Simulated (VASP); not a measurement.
# ScAg3 (Fm-3m) in VASP: notebook, part 2 of 2

VASP 6.6.1. The steps go on from the part before.

## (3) Single point, PBEsol+D4

The input, INCAR:

```
SYSTEM = ScAg3
  ALGO = Normal
  EDIFF = 1E-6
  ENCUT = 520
  GGA = PS
  ISIF = 2
  ISMEAR = 1
  IVDW = 13
  LASPH = .TRUE.
  LCHARG = .FALSE.
  LREAL = .FALSE.
  LWAVE = .FALSE.
  NBANDS = 30
  NELM = 60
  PREC = Accurate
  SIGMA = 0.01
```

The input, KPOINTS:

```
k-points
0
G
  7 7 7
  0 0 0
```

The input, POSCAR:

```
ScAg3
1.0
    0.0000000000      3.3198771300      3.3198771300
    3.3198771300      0.0000000000      3.3198771300
    3.3198771300      3.3198771300      0.0000000000
Sc Ag
1 3
Direct
    0.0000000000      0.0000000000      0.0000000000
    0.2500000000      0.2500000000      0.2500000000
    0.7500000000      0.7500000000      0.7500000000
    0.5000000000      0.5000000000      0.5000000000
```

Potentials or basis: VASP PAW PBE potentials, release 64 (Sc_sv, Ag).

The run is started by

```console
$ cat potpaw_PBE.64/Sc_sv/POTCAR potpaw_PBE.64/Ag/POTCAR > POTCAR
$ mpirun -np 1 vasp_std > vasp.out
```

OUTCAR:

```text
SYSTEM = ScAg3
   EDIFF = 1E-6
   ENCUT = 520
   GGA = PS
   ISIF = 2
   ISMEAR = 1
   IVDW = 13
   LASPH = .TRUE.
   LREAL = .FALSE.
   NELM = 60
   PREC = Accurate

 ion  position               nearest neighbor table
   1  0.000  0.000  0.000-   3 2.88   3 2.88   3 2.88   2 2.88   3 2.88   2 2.88   2 2.88   2 2.88
                             4 3.32   4 3.32   4 3.32   4 3.32   4 3.32   4 3.32
   2  0.250  0.250  0.250-   1 2.88   1 2.88   1 2.88   1 2.88   4 2.88   4 2.88   4 2.88   4 2.88
                             3 3.32   3 3.32   3 3.32   3 3.32   3 3.32   3 3.32
   3  0.750  0.750  0.750-   4 2.88   4 2.88   4 2.88   1 2.88   4 2.88   1 2.88   1 2.88   1 2.88
                             2 3.32   2 3.32   2 3.32   2 3.32   2 3.32   2 3.32
   4  0.500  0.500  0.500-   2 2.88   2 2.88   2 2.88   2 2.88   3 2.88   3 2.88   3 2.88   3 2.88
                             1 3.32   1 3.32   1 3.32   1 3.32   1 3.32   1 3.32

  LATTYP: Found a face centered cubic cell.
 ALAT       =     6.6397542600

  Lattice vectors:

 A1 = (   0.0000000000,   3.3198771300,   3.3198771300)
 A2 = (   3.3198771300,   0.0000000000,   3.3198771300)
 A3 = (   3.3198771300,   3.3198771300,   0.0000000000)

Analysis of symmetry for initial positions (statically):
=====================================================================
 Subroutine PRICEL returns:
 Original cell was already a primitive cell.

 Routine SETGRP: Setting up the symmetry group for a
 face centered cubic supercell.

 Subroutine GETGRP returns: Found 48 space group operations
 (whereof 48 operations were pure point group operations)
 out of a pool of 48 trial point group operations.

The static configuration has the point symmetry O_h .

Analysis of symmetry for dynamics (positions and initial velocities):
=====================================================================
 Subroutine PRICEL returns:
 Original cell was already a primitive cell.

 Routine SETGRP: Setting up the symmetry group for a
 face centered cubic supercell.

 Subroutine GETGRP returns: Found 48 space group operations
 (whereof 48 operations were pure point group operations)
 out of a pool of 48 trial point group operations.

The dynamic configuration has the point symmetry O_h .

 Subroutine INISYM returns: Found 48 space group operations
 (whereof 48 operations are pure point group operations),
 and found     1 'primitive' translations

----------------------------------------------------------------------------------------

                                     Primitive cell

  volume of cell :      73.1806

  direct lattice vectors                    reciprocal lattice vectors
     0.000000000  3.319877130  3.319877130    -0.150607983  0.150607983  0.150607983
     3.319877130  0.000000000  3.319877130     0.150607983 -0.150607983  0.150607983
     3.319877130  3.319877130  0.000000000     0.150607983  0.150607983 -0.150607983

  length of vectors
     4.695015263  4.695015263  4.695015263     0.260860679  0.260860679  0.260860679

  position of ions in fractional coordinates (direct lattice)
     0.000000000  0.000000000  0.000000000
     0.250000000  0.250000000  0.250000000
     0.750000000  0.750000000  0.750000000
     0.500000000  0.500000000  0.500000000

  ion indices of the primitive-cell ions
   primitive index   ion index
                 1           1
[... 29 lines left out ...]

 Following reciprocal coordinates:
            Coordinates               Weight
  0.000000  0.000000  0.000000      1.000000
  0.142857  0.000000  0.000000      8.000000
  0.285714  0.000000  0.000000      8.000000
  0.428571  0.000000  0.000000      8.000000
  0.142857  0.142857  0.000000      6.000000
  0.285714  0.142857  0.000000     24.000000
[... 12 lines left out ...]
 -0.428571  0.428571  0.142857     24.000000
 -0.285714  0.428571  0.142857     24.000000
   k-points           NKPTS =     20   k-points in BZ     NKDIM =     20   number of bands    NBANDS=     30
   number of dos      NEDOS =    301   number of ions     NIONS =      4
   total plane-waves  NPLWV =  46656
   dimension x,y,z NGX =    36 NGY =   36 NGZ =   36
   dimension x,y,z NGXF=    72 NGYF=   72 NGZF=   72
   ions per type =               1   3
   NGX,Y,Z   is equivalent  to a cutoff of  12.75, 12.75, 12.75 a.u.
   NGXF,Y,Z  is equivalent  to a cutoff of  25.49, 25.49, 25.49 a.u.
 SYSTEM =  ScAg3
   PREC   = accura    normal or accurate (medium, high low for compatibility)
   ISTART =      0    job   : 0-new  1-cont  2-samecut
   ICHARG =      2    charge: 1-file 2-atom 10-const
   ISPIN  =      1    spin polarized calculation?
   LNONCOLLINEAR =      F non collinear calculations
   LSORBIT =      F    spin-orbit coupling
   LASPH  =      T    aspherical Exc in radial PAW
   ENCUT  =  520.0 eV  38.22 Ry    6.18 a.u.   8.73  8.73  8.73*2*pi/ulx,y,z
   NELM   =     60;   NELMIN=  2; NELMDL= -5     # of ELM steps
   EDIFF  = 0.1E-05   stopping-criterion for ELM
   LREAL  =      F    real-space projection
   EDIFFG = 0.1E-04   stopping-criterion for IOM
   NSW    =      0    number of steps for IOM
   IBRION =     -1    ionic relax: 0-MD 1-quasi-New 2-CG
   NFREE  =      0    steps in history (QN), initial steepest desc. (CG)
   ISIF   =      2    stress and relaxation
   ISYM   =      2    0-nonsym 1-usesym 2-fastsym
   POTIM  = 0.5000    time-step for ionic-motion
   TEBEG  =    0.0;   TEEND  =   0.0 temperature during run
   PSTRESS=    0.0 pullay stress
   NELECT =      44.0000    total number of electrons
   NUPDOWN=      -1.0000    fix difference up-down
   EMIN   =  10.00;   EMAX   =-10.00  energy-range for DOS
   EFERMI =   0.00;   METHOD = LEGACY
   ISMEAR =     1;   SIGMA  =   0.01  broadening in eV -4-tet -1-fermi 0-gaus
   EFERMI_NEDOS =   21; number of points for ismear=-14 and -15
   IALGO  =     38    algorithm
   IMIX   =      4    mixing-type and parameters
     AMIX     =   0.40;   BMIX     =  1.00
     AMIX_MAG =   1.60;   BMIX_MAG =  1.00
  volume/ion in A,a.u.               =      18.30       123.46
  Fermi-wavevector in a.u.,A,eV,Ry     =   1.381742  2.611114 25.976403  1.909212
  Thomas-Fermi vector in A             =   2.506498
   LORBIT       =      0    0 simple, 1 ext, 2 COOP (PROOUT), +10 PAW based schemes
   GGA     = PS    functional components
   LHFCALC =     F    Hartree Fock is set to
   AEXX    =    0.0000 exact exchange contribution
   IVDW    =    13    specifies the selected vdW correction
   LEPSILON=     F    determine dielectric tensor
   LRPA    =     F    only Hartree local field effects (RPA)
 non-spin polarized calculation
 Methfessel and Paxton  Order N= 1 SIGMA  =   0.01
  energy-cutoff  :      520.00
  volume of cell :       73.18
 maximum number of plane-waves:      1992
   NGX = 17   NGY = 17   NGZ = 17

 number of electron      44.0000015 magnetization

 Free energy of the ion-electron system (eV)
  ---------------------------------------------------
  ext. energy  EPLUGINS =         0.00000000
  ---------------------------------------------------
  free energy    TOTEN  =       -17.31267671 eV

  energy without entropy =      -17.31269566  energy(sigma->0) =      -17.31268302

 E-fermi :   7.2809     XC(G=0): -11.8404

 val. band max:        7.2747538572   @ k =   0.1429   0.0000   0.0000
 cond. band min:       7.2850390942   @ k =  -0.4286   0.4286   0.0000
 fundamental gap:      0.0102852370
 Fermi energy:         7.2809450234

 k-point     1 :       0.0000    0.0000    0.0000
  band No.  band energies     occupation
      1     -42.6344      2.00000
      2     -21.3457      2.00000
      3     -21.3457      2.00000
      4     -21.3457      2.00000
      5      -0.1135      2.00000
      6       1.1910      2.00000
[... 649 lines left out ...]
     29      13.5239      0.00000
     30      15.3200      0.00000

------------------------ aborting loop because EDIFF is reached ----------------------------------------

  DFT-D4 for vdW energy calculation

  Edisp (eV):   -1.11742

  FORCE on cell =-STRESS in cart. coord.  units (eV):
  Direction    XX          YY          ZZ          XY          YZ          ZX
  --------------------------------------------------------------------------------------
  -------------------------------------------------------------------------------------
  Total      -2.63671    -2.63671    -2.63671     0.00000     0.00000     0.00000
  in kB     -57.72663   -57.72663   -57.72663     0.00000     0.00000     0.00000
  external pressure =      -57.73 kB  Pullay stress =        0.00 kB

 VOLUME and BASIS-vectors are now :
 -----------------------------------------------------------------------------
  energy-cutoff  :      520.00
  volume of cell :       73.18
      direct lattice vectors                 reciprocal lattice vectors
     0.000000000  3.319877130  3.319877130    -0.150607983  0.150607983  0.150607983
     3.319877130  0.000000000  3.319877130     0.150607983 -0.150607983  0.150607983
     3.319877130  3.319877130  0.000000000     0.150607983  0.150607983 -0.150607983

 POSITION                                       TOTAL-FORCE (eV/Angst)
 -----------------------------------------------------------------------------------
      0.00000      0.00000      0.00000        -0.000000      0.000000     -0.000000
      1.65994      1.65994      1.65994         0.000000      0.000000      0.000000
      4.97982      4.97982      4.97982        -0.000000     -0.000000     -0.000000
      3.31988      3.31988      3.31988        -0.000000      0.000000     -0.000000
 -----------------------------------------------------------------------------------
    total drift:                                0.000000      0.000000      0.000000

  FREE ENERGIE OF THE ION-ELECTRON SYSTEM (eV)
  ---------------------------------------------------
  free  energy   TOTEN  =       -18.4300943501 eV

  energy  without entropy=      -18.4301133000  energy(sigma->0) =      -18.43010067
```

stdout:

```text
POSCAR found type information on POSCAR ScAg
 POSCAR found :  2 types and       4 ions
 scaLAPACK will be used
 -----------------------------------------------------------------------------
|                                                                             |
|                                                                             |
|     You enforced a specific xc type in the INCAR file but a different       |
|     I HOPE YOU KNOW WHAT YOU ARE DOING!                                     |
|                                                                             |
 -----------------------------------------------------------------------------

 LDA part: xc-table for (Slater+PW92), standard interpolation
 POSCAR, INCAR and KPOINTS ok, starting setup
 FFT: planning ... GRIDC
 FFT: planning ... GRID_SOFT
 FFT: planning ... GRID
 WAVECAR not read
 entering main loop
```

Run time: 45 s. Hardware: 1 thread of AMD EPYC 7R13 (Zen 3), shared host; peak memory 0.19 GiB.

What came out:

* Free energy: -18.4301 eV
* Pressure: -5.8 GPa
* Band gap on the k mesh: none (metal or under the smearing width)
* Dispersion energy per atom: -0.279 eV

Levels at points of the mesh, in eV from the Fermi level:
```
           k point  band 20  band 21  band 22  band 23  band 24  band 25
(0.00, 0.00, 0.00)    -3.79     0.62     0.62     0.62     1.98     1.98
```

Caveat: the PAW data sets were made with another functional, which shifts forces and pressure a little; pairwise dispersion overbinds metals, which lowers pressure and volume.
